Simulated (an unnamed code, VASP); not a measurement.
## H19C13O12 (amorphous polycarbonate of ethylene at 300 K): VASP beside the unnamed code

One calculation is typed for both programs; each brings its own data sets. How far apart do they land? Of the first pair: The structure shown is the start of the unnamed-code relaxation below; VASP solves that cell, so the two are compared at the walk's first step.

Main program and level: unnamed code; plane waves, with VASP 6.6.1 beside it; PBE with D3(BJ).

### 1. Starting point

The cell holds 176 atoms: 52 C, 48 O and 76 H. Its edges and angles: a = 12.616 Å, b = 12.616 Å, c = 12.616 Å, α = 90.0°, β = 90.0°, γ = 90.0°. As first built, before any earlier steps moved the atoms or strained the cell (in the runner's words): 2 polycarbonate of ethylene chains of 8 units placed at random, at 1.22 g/cm^3; overlaps pushed apart, then 20 ps at 800 K with MMFF94 bonds, angles, torsions, charges and radii (Halgren, J. Comput. Chem. 17, 490 (1996)) in harmonic and 12-6 forms; charges of ions scaled by 0.8. Snapshot after 30 ps at 300 K and fixed volume.

### 2. The unnamed code: relaxation, PBE with D3(BJ)

The unnamed code runs on its default PAW (the set named soft_2) files.

The two programs are compared at the cell with which this relaxation starts, whose forces are those of its first step.

input.yaml

```yaml
crystal:
  lattice:
    - [12.6157, 0.0, 0.0]
    - [0.0, 12.6157, 0.0]
    - [0.0, 0.0, 12.6157]
  atoms:
    - { symbol: C, position: [0.18931, 0.7669, 0.22997] }
    - { symbol: O, position: [0.12741, 0.67674, 0.26602] }
    - { symbol: C, position: [0.02237, 0.69633, 0.24294] }
    - { symbol: O, position: [0.98497, 0.78411, 0.23004] }
    - { symbol: O, position: [0.95825, 0.60993, 0.26075] }
    - { symbol: C, position: [0.84836, 0.63982, 0.24578] }
    - { symbol: C, position: [0.79005, 0.53874, 0.23687] }
    - { symbol: O, position: [0.83224, 0.48492, 0.14763] }
    - { symbol: C, position: [0.77826, 0.39212, 0.12823] }
    - { symbol: O, position: [0.70494, 0.35438, 0.18071] }
    - { symbol: O, position: [0.82672, 0.33253, 0.04967] }
    - { symbol: C, position: [0.77583, 0.24011, 0.01775] }
    - { symbol: C, position: [0.66254, 0.25488, 0.9738] }
    - { symbol: O, position: [0.62043, 0.15962, 0.91962] }
    - { symbol: C, position: [0.66526, 0.13786, 0.82986] }
    - { symbol: O, position: [0.73603, 0.18951, 0.78259] }
    - { symbol: O, position: [0.61559, 0.04901, 0.7934] }
    - { symbol: C, position: [0.64513, 0.03074, 0.68764] }
    - { symbol: C, position: [0.61637, 0.91239, 0.65458] }
    - { symbol: O, position: [0.67354, 0.89074, 0.5654] }
    - { symbol: C, position: [0.77998, 0.87557, 0.58521] }
    - { symbol: O, position: [0.82233, 0.87029, 0.6743] }
    - { symbol: O, position: [0.83709, 0.85843, 0.49206] }
    - { symbol: C, position: [0.93628, 0.80304, 0.50836] }
    - { symbol: C, position: [0.03052, 0.8804, 0.5042] }
    - { symbol: O, position: [0.03693, 0.92268, 0.60656] }
    - { symbol: C, position: [0.99263, 0.02059, 0.61795] }
    - { symbol: O, position: [0.93474, 0.06127, 0.55352] }
    - { symbol: O, position: [0.02939, 0.06878, 0.70932] }
    - { symbol: C, position: [0.98743, 0.17416, 0.71581] }
[... 140 atom lines left out ...]
    - { symbol: H, position: [0.37756, 0.27216, 0.68559] }
    - { symbol: H, position: [0.48531, 0.19027, 0.52918] }
    - { symbol: H, position: [0.38194, 0.21479, 0.44496] }
    - { symbol: H, position: [0.3757, 0.03527, 0.5198] }
    - { symbol: H, position: [0.37669, 0.0951, 0.65051] }
    - { symbol: H, position: [0.26402, 0.12416, 0.55342] }
kpoints:
  mp_grid: { grid: [1, 1, 1] }
hamiltonian:
  xc: pbe
  dispersion: d3bj
scf:
  occupations: { method: fixed }
output:
  forces: true
relax:
  f_tol: 0.05
  max_steps: 120
```

Command:

```sh
dft run input.yaml --threads 4 --pin off --max-ram 8192MiB --backend cpu --events-out ev --progress --plain --runs-dir out
```

Numbers of over 12 decimals in the logs are rounded to 6 here.

The log of the run:

```text
Engine: dft, aarch64-unknown-linux-gnu
Pseudopotentials: kind: paw
Pseudopotential: C, paw, valence charge 4, recommended cutoff 420 eV (normal), C.paw
Pseudopotential: O, paw, valence charge 6, recommended cutoff 420 eV (normal), O.paw
Pseudopotential: H, paw, valence charge 1, recommended cutoff 420 eV (normal), H.paw
Functional definition: PBE
  parameter kappa = 0.804
  parameter beta = 0.066725
  exchange = pbe_x(kappa = kappa, mu = beta*pi^2/3)
  correlation = pbe_c(beta = beta)
Crystal: 176 atoms, lattice volume = 2007.863 Å³
Basis set: ecut = 420 eV, 39127 PW (Γ), exchange–correlation on 180×180×180 points (8 copies of the dense FFT grid, shifted against one another)
Bands: 462, of which v1, the nominal top of the filled ones, is band 286 counted from 1 (285 counted from 0)
Symmetry: 1 space group operations
Space group: P1 (ITA 1), of the structure as read, at distance tolerance 1.3e-4 Å
k-points: 1
Non-local potential: C, projectors of the file, l = 0: 2, l = 1: 2, l = 2: 1
Non-local potential: O, projectors of the file, l = 0: 2, l = 1: 2, l = 2: 1
Non-local potential: H, projectors of the file, l = 0: 2, l = 1: 1
PAW form: soft (Blöchl's): semilocal exchange-correlation on the pseudo side does not see the compensation charge
PAW one-centre angular grid: C, 110 points (default); XC on 64 Gauss nodes
PAW one-centre angular grid: O, 110 points (default); XC on 64 Gauss nodes
PAW one-centre angular grid: H, 110 points (default); XC on 64 Gauss nodes
Initial density: superposition of atomic densities (neutral atoms: chi_scale 0, normalization atom), corrected by the library's trained network
Initial wavefunctions: pseudopotential atomic-orbital guess
Functional: x = pbe(κ = 0.804, μ = 0.219515), c = pbe(β = 0.066725)
SCF iter   1: F=—  HF=-41474.111702 eV  |F-HF|=—  |Δ(HF+E_count)|=         —  Δρ=4.99e-3  dr2=5.26e-1  ethr=1.77e-3  ⟨swp⟩=5.0  Hψ=1445  notcnv=0  defer=172
preconditioner: auto → Resta (q_TF=auto, 2.213 Å⁻¹)  ε∞=2.4  [insulator: Δε(μ)=4.935 eV  Ē_g=16.989 eV  n_scr=364 (ndim 8)  ℏωp=19.8 eV  f_vac=0.307  ε∞_Penn≈2.4]
SCF iter   2: F=—  HF=-41474.029985 eV  |F-HF|=—  |Δ(HF+E_count)|=   8.17e-2  Δρ=2.48e-3  dr2=1.10e-1  ethr=9.19e-5  ⟨swp⟩=2.0  Hψ=627  notcnv=0  defer=173
SCF iter   3: F=—  HF=-41474.039239 eV  |F-HF|=—  |Δ(HF+E_count)|=   9.25e-3  Δρ=1.42e-3  dr2=4.23e-2  ethr=1.91e-5  ⟨swp⟩=4.0  Hψ=567  notcnv=0  defer=86
automatic band count: iteration 3 solves 374 bands in place of 462: the levels show a gap, and the empty bands left out lie too high to hold charge; the band table lists the bands solved (type scf.n_extra_bands for more)
SCF iter   4: F=—  HF=-41474.034771 eV  |F-HF|=—  |Δ(HF+E_count)|=   4.47e-3  Δρ=4.62e-4  dr2=5.13e-3  ethr=7.40e-6  ⟨swp⟩=3.0  Hψ=629  notcnv=0  defer=86
SCF iter   5: F=—  HF=-41474.034333 eV  |F-HF|=—  |Δ(HF+E_count)|=   4.38e-4  Δρ=1.74e-4  dr2=7.90e-4  ethr=8.96e-7  ⟨swp⟩=2.0  Hψ=543  notcnv=0  defer=86
SCF iter   6: F=—  HF=-41474.034210 eV  |F-HF|=—  |Δ(HF+E_count)|=   1.23e-4  Δρ=1.04e-4  dr2=2.01e-4  ethr=1.38e-7  ⟨swp⟩=2.0  Hψ=577  notcnv=0  defer=86
SCF iter   7: F=-41474.034159 eV  HF=-41474.034164 eV  |F-HF|=5.52e-6  |Δ(HF+E_count)|=   4.59e-5  Δρ=2.83e-5  dr2=1.51e-5  ethr=1.09e-8  ⟨swp⟩=2.0  Hψ=1224  notcnv=0
SCF 1 converged in 7 iterations: F = -41474.034159 eV  dr2 = 1.51e-5
  greatest PAW one-centre occupation: 0.879 electrons in one spin orbital (limit 2), on the O atom at site 97 (counted from 0), in its partial waves of l = 0
relax step   1: F+E_penalty+E_count = -41474.03415857 eV  Δ(F+E_penalty+E_count) = +0.000e0 eV  max|allowed force component| = 3.382e0 eV/Å  Δτ_max = 0.0000 Å  (7 SCF iters, dr2 threshold 6.25e-5 eV, accepted)
Initial density: handed on by an earlier stage of this run
Initial wavefunctions: those handed on with the density
iter 1 solved again at ethr=6.77e-4 eV; its pass at ethr=3.10e-3 eV (dr2=3.87e0 eV) is discarded
SCF iter   1: F=—  HF=-41480.283962 eV  |F-HF|=—  |Δ(HF+E_count)|=         —  Δρ=2.21e-2  dr2=3.91e0  ethr=6.77e-4  ⟨swp⟩=1.0  Hψ=1418  notcnv=0  defer=83
automatic band count: iteration 1 solves 374 bands in place of 462: the levels show a gap, and the empty bands left out lie too high to hold charge; the band table lists the bands solved (type scf.n_extra_bands for more)
preconditioner: auto → Resta (q_TF=auto, 2.213 Å⁻¹)  ε∞=2.7  [insulator: Δε(μ)=5.260 eV  Ē_g=15.121 eV  n_scr=364 (ndim 8)  ℏωp=19.8 eV  f_vac=0.304  ε∞_Penn≈2.7]
SCF iter   2: F=—  HF=-41479.591717 eV  |F-HF|=—  |Δ(HF+E_count)|=   6.92e-1  Δρ=1.04e-2  dr2=6.98e-1  ethr=6.77e-4  ⟨swp⟩=2.0  Hψ=518  notcnv=0  defer=84
SCF iter   3: F=—  HF=-41479.570238 eV  |F-HF|=—  |Δ(HF+E_count)|=   2.15e-2  Δρ=3.46e-3  dr2=1.41e-1  ethr=1.22e-4  ⟨swp⟩=2.0  Hψ=574  notcnv=0  defer=86
[...]
- { symbol: H, position: [0.888278, 0.168258, 0.680282] }
    - { symbol: H, position: [0.0026457, 0.231332, 0.625459] }
    - { symbol: H, position: [0.088616, 0.226527, 0.807215] }
    - { symbol: H, position: [0.968686, 0.171496, 0.859764] }
    - { symbol: H, position: [0.055702, 0.345836, 0.116753] }
    - { symbol: H, position: [-0.028185, 0.449073, 0.069038] }
    - { symbol: H, position: [0.132950, 0.526356, -0.026847] }
    - { symbol: H, position: [0.132205, 0.534958, 0.114608] }
    - { symbol: H, position: [0.362093, 0.277350, 0.271471] }
    - { symbol: H, position: [0.480551, 0.258664, 0.194991] }
    - { symbol: H, position: [0.528315, 0.451025, 0.231237] }
    - { symbol: H, position: [0.533923, 0.364538, 0.342349] }
    - { symbol: H, position: [0.336100, 0.755730, 0.479836] }
    - { symbol: H, position: [0.474327, 0.722283, 0.475277] }
    - { symbol: H, position: [0.453741, 0.609929, 0.635436] }
    - { symbol: H, position: [0.414143, 0.741005, 0.661818] }
    - { symbol: H, position: [0.260586, 0.556151, 0.616368] }
    - { symbol: H, position: [0.284736, 0.615675, 0.741507] }
    - { symbol: H, position: [0.221669, 0.689227, 0.640047] }
    - { symbol: C, position: [0.751223, 0.229858, 0.428606] }
    - { symbol: O, position: [0.658746, 0.164901, 0.407088] }
    - { symbol: C, position: [0.677554, 0.081878, 0.343345] }
    - { symbol: O, position: [0.761552, 0.058132, 0.302935] }
    - { symbol: O, position: [0.585217, 0.028200, 0.332565] }
    - { symbol: C, position: [0.593264, 0.930239, 0.273497] }
    - { symbol: C, position: [0.600883, 0.944827, 0.154916] }
    - { symbol: O, position: [0.506789, -0.000920243, 0.117926] }
    - { symbol: C, position: [0.481392, 0.980857, 0.015862] }
    - { symbol: O, position: [0.528633, 0.923288, 0.954806] }
    - { symbol: O, position: [0.393898, 0.038500, -0.00515798] }
    - { symbol: C, position: [0.353909, 0.032700, 0.887565] }
    - { symbol: C, position: [0.270197, 0.947695, 0.872126] }
    - { symbol: O, position: [0.315926, 0.844804, 0.849580] }
    - { symbol: C, position: [0.340089, 0.785498, 0.934949] }
    - { symbol: O, position: [0.319370, 0.805826, 0.026803] }
    - { symbol: O, position: [0.390819, 0.698494, 0.900267] }
    - { symbol: C, position: [0.432560, 0.632420, 0.984150] }
    - { symbol: C, position: [0.504334, 0.550610, 0.934873] }
    - { symbol: O, position: [0.592986, 0.596616, 0.878363] }
    - { symbol: C, position: [0.671418, 0.635982, 0.939006] }
    - { symbol: O, position: [0.673437, 0.638320, 1.035345] }
    - { symbol: O, position: [0.747212, 0.670900, 0.872577] }
    - { symbol: C, position: [0.843828, 0.707744, 0.921677] }
    - { symbol: C, position: [0.834523, 0.825359, 0.944797] }
    - { symbol: O, position: [0.936237, 0.855831, 0.988876] }
    - { symbol: C, position: [0.942301, 0.958015, 0.016996] }
    - { symbol: O, position: [0.873035, 1.024148, 0.00657037] }
    - { symbol: O, position: [0.039778, 0.974796, 0.058377] }
    - { symbol: C, position: [0.053435, 0.077165, 0.108206] }
    - { symbol: C, position: [1.005358, 0.074806, 0.219143] }
    - { symbol: O, position: [0.996784, 0.182515, 0.256573] }
    - { symbol: C, position: [0.064667, 0.212491, 0.333286] }
    - { symbol: O, position: [0.136080, 0.160326, 0.371500] }
    - { symbol: O, position: [0.038375, 0.312367, 0.359245] }
    - { symbol: C, position: [0.109284, 0.364136, 0.432464] }
    - { symbol: C, position: [0.089841, 0.481624, 0.423556] }
    - { symbol: O, position: [0.980423, 0.507828, 0.445898] }
    - { symbol: C, position: [0.953546, 0.513295, 0.549418] }
    - { symbol: O, position: [1.013806, 0.507184, 0.624163] }
    - { symbol: O, position: [0.848146, 0.529003, 0.551753] }
    - { symbol: C, position: [0.800193, 0.544007, 0.655156] }
    - { symbol: C, position: [0.733703, 0.450048, 0.686194] }
    - { symbol: O, position: [0.651551, 0.434091, 0.607190] }
    - { symbol: C, position: [0.558762, 0.396009, 0.642765] }
    - { symbol: O, position: [0.534383, 0.379858, 0.734779] }
    - { symbol: O, position: [0.496191, 0.380303, 0.557839] }
    - { symbol: C, position: [0.393226, 0.333715, 0.580313] }
    - { symbol: C, position: [0.399742, 0.213898, 0.590017] }
    - { symbol: C, position: [0.290831, 0.165031, 0.610684] }
    - { symbol: H, position: [0.786910, 0.256044, 0.354052] }
    - { symbol: H, position: [0.721212, 0.297551, 0.473647] }
    - { symbol: H, position: [0.809082, 0.184178, 0.474541] }
    - { symbol: H, position: [0.662945, 0.885531, 0.300594] }
    - { symbol: H, position: [0.520883, 0.886871, 0.294278] }
[...]
- { symbol: H, position: [0.780778, 0.377190, 0.691443] }
    - { symbol: H, position: [0.344508, 0.357904, 0.512551] }
    - { symbol: H, position: [0.361340, 0.369598, 0.652953] }
    - { symbol: H, position: [0.453868, 0.194212, 0.655336] }
    - { symbol: H, position: [0.434245, 0.181235, 0.516887] }
    - { symbol: H, position: [0.296937, 0.078943, 0.621785] }
    - { symbol: H, position: [0.254665, 0.198198, 0.682780] }
    - { symbol: H, position: [0.236299, 0.178317, 0.544157] }
```

Run time: 6.5 min. Hardware: 4 threads of Arm Neoverse V2, shared host; peak memory 2.4 GiB.

In the SCF lines HF is the Harris–Foulkes energy and dr2 the Hartree energy of the density residual, in eV; the loop may stop once dr2 is under the threshold and the program's other checks hold. Hψ counts applications of the Hamiltonian.

### 3. VASP: single point, PBE with D3(BJ), start cell, pair 1

The same cell, functional and mesh now go to VASP, with its own data sets.

Lines of VASP's logs that name or quote its potential files are left out.

INCAR

```
SYSTEM = H19C13O12
PREC = Accurate
ENCUT = 520
EDIFF = 1E-06
NELM = 120
ISMEAR = 0
SIGMA = 0.01
LREAL = Auto
ALGO = Normal
GGA = PE
IVDW = 12
NBANDS = 409
LORBIT = 11
LWAVE = .FALSE.
LCHARG = .FALSE.
ISIF = 2
LASPH = .TRUE.
GGA_COMPAT = .FALSE.
EFERMI = MIDGAP
```

POSCAR

```
H19C13O12
1.0
   12.6157000000      0.0000000000      0.0000000000
    0.0000000000     12.6157000000      0.0000000000
    0.0000000000      0.0000000000     12.6157000000
C O H
52 48 76
Direct
    0.1893117306      0.7669015592      0.2299674215
    0.0223689530      0.6963307625      0.2429433167
    0.8483635470      0.6398218093      0.2457810506
    0.7900473220      0.5387414095      0.2368715172
    0.7782604215      0.3921225140      0.1282291113
    0.7758269458      0.2401135094      0.0177477270
    0.6625395341      0.2548808231      0.9738024842
    0.6652583685      0.1378599681      0.8298627900
    0.6451326522      0.0307394754      0.6876431748
    0.6163669079      0.9123869464      0.6545811964
    0.7799805005      0.8755677450      0.5852073210
    0.9362778126      0.8030390704      0.5083586325
    0.0305175297      0.8804029899      0.5041971512
    0.9926282331      0.0205933876      0.6179522341
    0.9874283631      0.1741639386      0.7158064951
    0.0278938148      0.2170470128      0.8167997020
    0.0125161505      0.3751119637      0.9147173760
    0.0907916326      0.3704986644      0.0772688000
    0.1693683268      0.4593799789      0.0682800003
    0.3229785109      0.4009686343      0.1578430051
    0.4762637032      0.3491363935      0.2418811481
    0.5154291874      0.4565105385      0.2901622581
    0.4512234755      0.5918973977      0.3909572992
    0.3768161894      0.7191198269      0.5007807732
    0.3334416640      0.7253580856      0.6153285192
    0.2288497666      0.6741837552      0.6264178761
    0.7618522952      0.2449566810      0.4079361431
    0.6611603003      0.1144129933      0.3339410417
    0.5668809499      0.9689593126      0.3028607212
    0.5492996821      0.9507676942      0.1837393090
[... 140 atom lines left out ...]
    0.3775612927      0.2721608789      0.6855901773
    0.4853079893      0.1902708530      0.5291818924
    0.3819367930      0.2147879230      0.4449614369
    0.3756985344      0.0352735084      0.5197967612
    0.3766893633      0.0951037200      0.6505069081
    0.2640202288      0.1241627496      0.5534215303
```

KPOINTS

```
Automatic mesh
0
Gamma
1 1 1
0 0 0
```

The projector-augmented-wave data sets are C, O and H (PBE family, release 64).

Command:

```sh
export OMP_NUM_THREADS=3
mpirun -np 1 vasp_gam
```

The log of the run:

```text
[banner, memory and clock lines left out]
running    1 mpi-ranks, on    1 nodes
[...]
Offloading initialized ...    1 GPUs detected
[...]
LDA part: xc-table for (Slater+PW92), standard interpolation
 POSCAR, INCAR and KPOINTS ok, starting setup
[...]
entering main loop
       N       E                     dE             d eps       ncg     rms          rms(c)
DAV:   1     0.473642433530E+04    0.47364E+04   -0.31577E+05   842   0.132E+03
DAV:   2    -0.630958584604E+03   -0.53674E+04   -0.51208E+04  1027   0.323E+02
DAV:   3    -0.113590341242E+04   -0.50494E+03   -0.50033E+03  1004   0.104E+02
DAV:   4    -0.114738614531E+04   -0.11483E+02   -0.11427E+02  1012   0.169E+01
[...]
DAV:  19    -0.106602361420E+04    0.21962E-05   -0.31802E-06   860   0.454E-03    0.263E-03
DAV:  20    -0.106602361317E+04    0.10353E-05   -0.11923E-06   692   0.360E-03    0.187E-03
DAV:  21    -0.106602361289E+04    0.27925E-06   -0.10871E-06   716   0.268E-03
   1 F= -.10746344E+04 E0= -.10746344E+04  d E =0.000000E+00
```

Parts of OUTCAR (step 3):

```text
  FREE ENERGIE OF THE ION-ELECTRON SYSTEM (eV)
  ---------------------------------------------------
  free  energy   TOTEN  =     -1074.6343798504 eV

  energy  without entropy=    -1074.6343798504  energy(sigma->0) =    -1074.63437985
```

The run ends at a pressure of 0.74 GPa, with forces up to 4.0 eV/Å.

(Part 1 of 2 ends here.)

[Lines on the potential files, build, host, timing and source positions are cut from VASP's logs without a mark.]

[Logs are printed without paths, hosts, clocks, repeated set-up lines and the standing remarks that a program may print on its own settings, such as how far it seeks lower states.]

[Hosts, paths, dates, database ids (printed as entryN), source tags and the programs' standing remarks are cut or masked in the printed files.]

[VASP runs that did not converge can be left out without a line of their own.]

[The MMFF94 radii named for the starting cell were scaled by 0.96; in molecules described by MMFF94, hydrogen bound to N, O or S took a small fixed 12-6 site in their place.]
